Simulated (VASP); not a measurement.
# Rb3Na (P1) in VASP: single point with PBEsol

Aim: the single point of Rb3Na with PBEsol.

Program: VASP 6.6.1. These are calculated values, not measurements. Logs are shortened: lines on timing, memory, paths and dates and some standing lists are left out, and cuts for length are marked.

## Step 1: The cell of the first run

The typed cell holds 4 atoms: a = 7.026 Å, b = 6.839 Å, c = 6.989 Å, α = 90.66°, β = 86.68°, γ = 90.38°.

## Step 2: Single point, PBEsol (atoms moved at random and the cell strained at random)

INCAR reads:

```
SYSTEM = Rb3Na
PREC = Accurate ; ENCUT = 520
EDIFF = 1E-6 ; ISMEAR = 0
SIGMA = 0.1 ; LREAL = .FALSE.
LASPH = .TRUE. ; NELM = 100
ALGO = Normal ; ISIF = 2
LWAVE = .FALSE. ; LCHARG = .FALSE.
GGA = PS ; NBANDS = 25
```

KPOINTS reads:

```
Automatic mesh
0
G
  6 6 6
  0 0 0
```

POSCAR reads:

```
Rb3Na
1.0
    7.0227738346     -0.0223099729      0.2028179355
   -0.0223099729      6.8384123313     -0.0396847094
    0.2028179355     -0.0396847094      6.9861990003
Rb Na
3 1
Direct
    0.0054773262      0.4982930504      0.5042525825
    0.5008490373      0.0000369790      0.4933008883
    0.4972857430      0.5040173962      0.0105345713
   -0.0036121066     -0.0023474255     -0.0080880421
```

Potentials or basis: VASP PAW PBE potentials, release 64 (Rb_sv, Na_pv).

Command:

```console
$ cat potpaw_PBE.64/Rb_sv/POTCAR potpaw_PBE.64/Na_pv/POTCAR > POTCAR
$ mpirun -np 1 vasp_std > vasp.out
```

OUTCAR:

```text
SYSTEM = Rb3Na
   PREC = Accurate
   ENCUT = 520
   EDIFF = 1E-6
   ISMEAR = 0
   LREAL = .FALSE.
   LASPH = .TRUE.
   NELM = 100
   ISIF = 2
   GGA = PS

 ion  position               nearest neighbor table
   1  0.005  0.498  0.504-   3 4.74   2 4.87   3 4.88   2 4.88   2 4.90   2 4.95   3 5.09   3 5.11

   2  0.501  0.000  0.493-   3 4.76   3 4.85   1 4.87   1 4.88   1 4.90   1 4.95   3 4.96   3 4.98

   3  0.497  0.504  0.011-   1 4.74   2 4.76   2 4.85   1 4.88   2 4.96   2 4.98   1 5.09   1 5.11

   4  0.996  0.998  0.992-

  LATTYP: Found a triclinic cell.
 ALAT       =     6.9892550721
 B/A-ratio  =     1.3762643049
 C/A-ratio  =     0.9784395906
 COS(alpha) =     0.0035855433
 COS(beta)  =     0.0115730425
 COS(gamma) =     0.6843295486

  Lattice vectors:

 A1 = (   0.2028179355,  -0.0396847094,   6.9861990003)
 A2 = (  -6.8199558991,  -0.0173747365,   6.7833810648)
 A3 = (   0.0223099729,  -6.8384123313,   0.0396847094)

Analysis of symmetry for initial positions (statically):
=====================================================================
 Subroutine PRICEL returns:
 Original cell was already a primitive cell.

 Routine SETGRP: Setting up the symmetry group for a
 triclinic supercell.

 Subroutine GETGRP returns: Found  1 space group operations
 (whereof  1 operations were pure point group operations)
 out of a pool of  2 trial point group operations.

The static configuration has the point symmetry C_1 .

Analysis of symmetry for dynamics (positions and initial velocities):
=====================================================================
 Subroutine PRICEL returns:
 Original cell was already a primitive cell.

 Routine SETGRP: Setting up the symmetry group for a
 triclinic supercell.

 Subroutine GETGRP returns: Found  1 space group operations
 (whereof  1 operations were pure point group operations)
 out of a pool of  2 trial point group operations.

The dynamic configuration has the point symmetry C_1 .

 Subroutine INISYM returns: Found  1 space group operations
 (whereof  1 operations are pure point group operations),
 and found     1 'primitive' translations

----------------------------------------------------------------------------------------

                                     Primitive cell

  volume of cell :     335.2141

[... 90 lines left out ...]
   ENCUT  =  520.0 eV  38.22 Ry    6.18 a.u.  13.06 12.72 13.00*2*pi/ulx,y,z
   NELM   =    100;   NELMIN=  2; NELMDL= -5     # of ELM steps
   EDIFF  = 0.1E-05   stopping-criterion for ELM
   LREAL  =      F    real-space projection
   EDIFFG = 0.1E-04   stopping-criterion for IOM
   NSW    =      0    number of steps for IOM
   IBRION =     -1    ionic relax: 0-MD 1-quasi-New 2-CG
   NFREE  =      0    steps in history (QN), initial steepest desc. (CG)
   ISIF   =      2    stress and relaxation
   ISYM   =      2    0-nonsym 1-usesym 2-fastsym
   POTIM  = 0.5000    time-step for ionic-motion
   TEBEG  =    0.0;   TEEND  =   0.0 temperature during run
   PSTRESS=    0.0 pullay stress
   NELECT =      34.0000    total number of electrons
   NUPDOWN=      -1.0000    fix difference up-down
   EMIN   =  10.00;   EMAX   =-10.00  energy-range for DOS
   EFERMI =   0.00;   METHOD = LEGACY
   ISMEAR =     0;   SIGMA  =   0.10  broadening in eV -4-tet -1-fermi 0-gaus
   EFERMI_NEDOS =   21; number of points for ismear=-14 and -15
   IALGO  =     38    algorithm
   IMIX   =      4    mixing-type and parameters
     AMIX     =   0.40;   BMIX     =  1.00
     AMIX_MAG =   1.60;   BMIX_MAG =  1.00
  volume/ion in A,a.u.               =      83.80       565.53
  Fermi-wavevector in a.u.,A,eV,Ry     =   0.763473  1.442755  7.930715  0.582891
  Thomas-Fermi vector in A             =   1.863163
   LORBIT       =      0    0 simple, 1 ext, 2 COOP (PROOUT), +10 PAW based schemes
   GGA     = PS    functional components
   LHFCALC =     F    Hartree Fock is set to
   AEXX    =    0.0000 exact exchange contribution
   IVDW    =     0    specifies the selected vdW correction
   LEPSILON=     F    determine dielectric tensor
   LRPA    =     F    only Hartree local field effects (RPA)
 non-spin polarized calculation
 Gauss-broadening in eV      SIGMA  =   0.10
  energy-cutoff  :      520.00
  volume of cell :      335.21
 maximum number of plane-waves:      9050
 NGX is ok and might be reduce to    54
   NGX = 27   NGY = 25   NGZ = 25

 number of electron      34.0000000 magnetization

 Free energy of the ion-electron system (eV)
  ---------------------------------------------------
  ext. energy  EPLUGINS =         0.00000000
  ---------------------------------------------------
  free energy    TOTEN  =        -4.29477808 eV

  energy without entropy =       -4.28053453  energy(sigma->0) =       -4.28765630

 E-fermi :  -0.2265     XC(G=0):  -5.4727

 val. band max:       -0.2361890240   @ k =   0.5000   0.3333   0.5000
 cond. band min:      -0.2212476866   @ k =   0.3333  -0.3333   0.3333
 fundamental gap:      0.0149413374
 Fermi energy:        -0.2265215497

 k-point     1 :       0.0000    0.0000    0.0000
  band No.  band energies     occupation
      1     -29.0691      2.00000
      2     -29.0610      2.00000
      3     -29.0566      2.00000
      4     -25.4311      2.00000
      5     -25.4308      2.00000
      6     -25.4293      2.00000
[... 661 lines left out ...]
     24       2.3272      0.00000
     25       2.4624      0.00000

 [... further k-points ...]

------------------------ aborting loop because EDIFF is reached ----------------------------------------

  FORCE on cell =-STRESS in cart. coord.  units (eV):
  Direction    XX          YY          ZZ          XY          YZ          ZX
  --------------------------------------------------------------------------------------
  -------------------------------------------------------------------------------------
  Total       -0.8564147     -0.7781340     -0.8299902      0.0284254      0.0494491     -0.2192976
  in kB       -4.0932891     -3.7191416     -3.9669914      0.1358612      0.2363450     -1.0481469
  external PRESSURE =      -3.9264740 kB  Pullay stress =       0.0000000 kB

 VOLUME and BASIS-vectors are now :
 -----------------------------------------------------------------------------
  energy-cutoff  :      520.00
  volume of cell :      335.21
      direct lattice vectors                 reciprocal lattice vectors
     7.022773835 -0.022309973  0.202817935     0.142514694  0.000440951 -0.004134872
    -0.022309973  6.838412331 -0.039684709     0.000440951  0.146238958  0.000817901
     0.202817935 -0.039684709  6.986199000    -0.004134872  0.000817901  0.143264039

 POSITION                                       TOTAL-FORCE (eV/Angst)
 -----------------------------------------------------------------------------------
      0.12962      3.38740      3.50415        -0.025501      0.000796      0.007722
      3.61740     -0.03050      3.54788         0.008689      0.004733      0.027490
      3.48322      3.43517      0.15445         0.011467     -0.009139     -0.044360
      7.17633      6.76077      7.09219         0.005345      0.003610      0.009148
 -----------------------------------------------------------------------------------
    total drift:                                0.000579     -0.000631     -0.000714

  FREE ENERGIE OF THE ION-ELECTRON SYSTEM (eV)
  ---------------------------------------------------
  free  energy   TOTEN  =        -4.2947780775 eV

  energy  without entropy=       -4.2805345252  energy(sigma->0) =       -4.28765630
```

OSZICAR:

```text
N       E                     dE             d eps       ncg     rms          rms(c)
DAV:   1     0.253688279191E+03    0.25369E+03   -0.13263E+04  6128   0.108E+03
DAV:   2     0.254600657385E+02   -0.22823E+03   -0.22100E+03  6878   0.247E+02
DAV:   3    -0.326133879902E+01   -0.28721E+02   -0.28386E+02  8983   0.805E+01
DAV:   4    -0.426449474305E+01   -0.10032E+01   -0.99785E+00  7802   0.166E+01
DAV:   5    -0.430303717443E+01   -0.38542E-01   -0.38534E-01  8406   0.225E+00    0.193E+00
DAV:   6    -0.429647849656E+01    0.65587E-02   -0.20698E-02  7395   0.820E-01    0.118E+00
DAV:   7    -0.429426776834E+01    0.22107E-02   -0.27650E-02  7216   0.716E-01    0.130E-01
DAV:   8    -0.429476381493E+01   -0.49605E-03   -0.35106E-03  7881   0.278E-01    0.422E-02
DAV:   9    -0.429477571346E+01   -0.11899E-04   -0.13896E-04  7635   0.617E-02    0.199E-02
DAV:  10    -0.429477821919E+01   -0.25057E-05   -0.20577E-05  7627   0.302E-02    0.566E-03
DAV:  11    -0.429477807755E+01    0.14164E-06   -0.19570E-06  6681   0.952E-03
   1 F= -.42947781E+01 E0= -.42876563E+01  d E =-.142436E-01
```

Run time: 8.8 min. Hardware: 1 thread of Intel Xeon Platinum 8559C (Emerald Rapids), shared host; peak memory 0.9 GiB.

Results:

* Free energy: -4.2948 eV
* Pressure: -0.4 GPa
* Largest force: 0.047 eV/Å
* Band gap on the k mesh: zero (bands 17 and 18 overlap by 0.63 eV)

Forces in eV/Å, atoms in the order of the input:
```
Rb  -0.026  0.001  0.008
Rb   0.009  0.005  0.027
Rb   0.011 -0.009 -0.044
Na   0.005  0.004  0.009
```

Caveat: the cell differs from its parent crystal (atoms moved at random and the cell strained at random); the PAW data sets were made with another functional, which shifts forces and pressure a little.
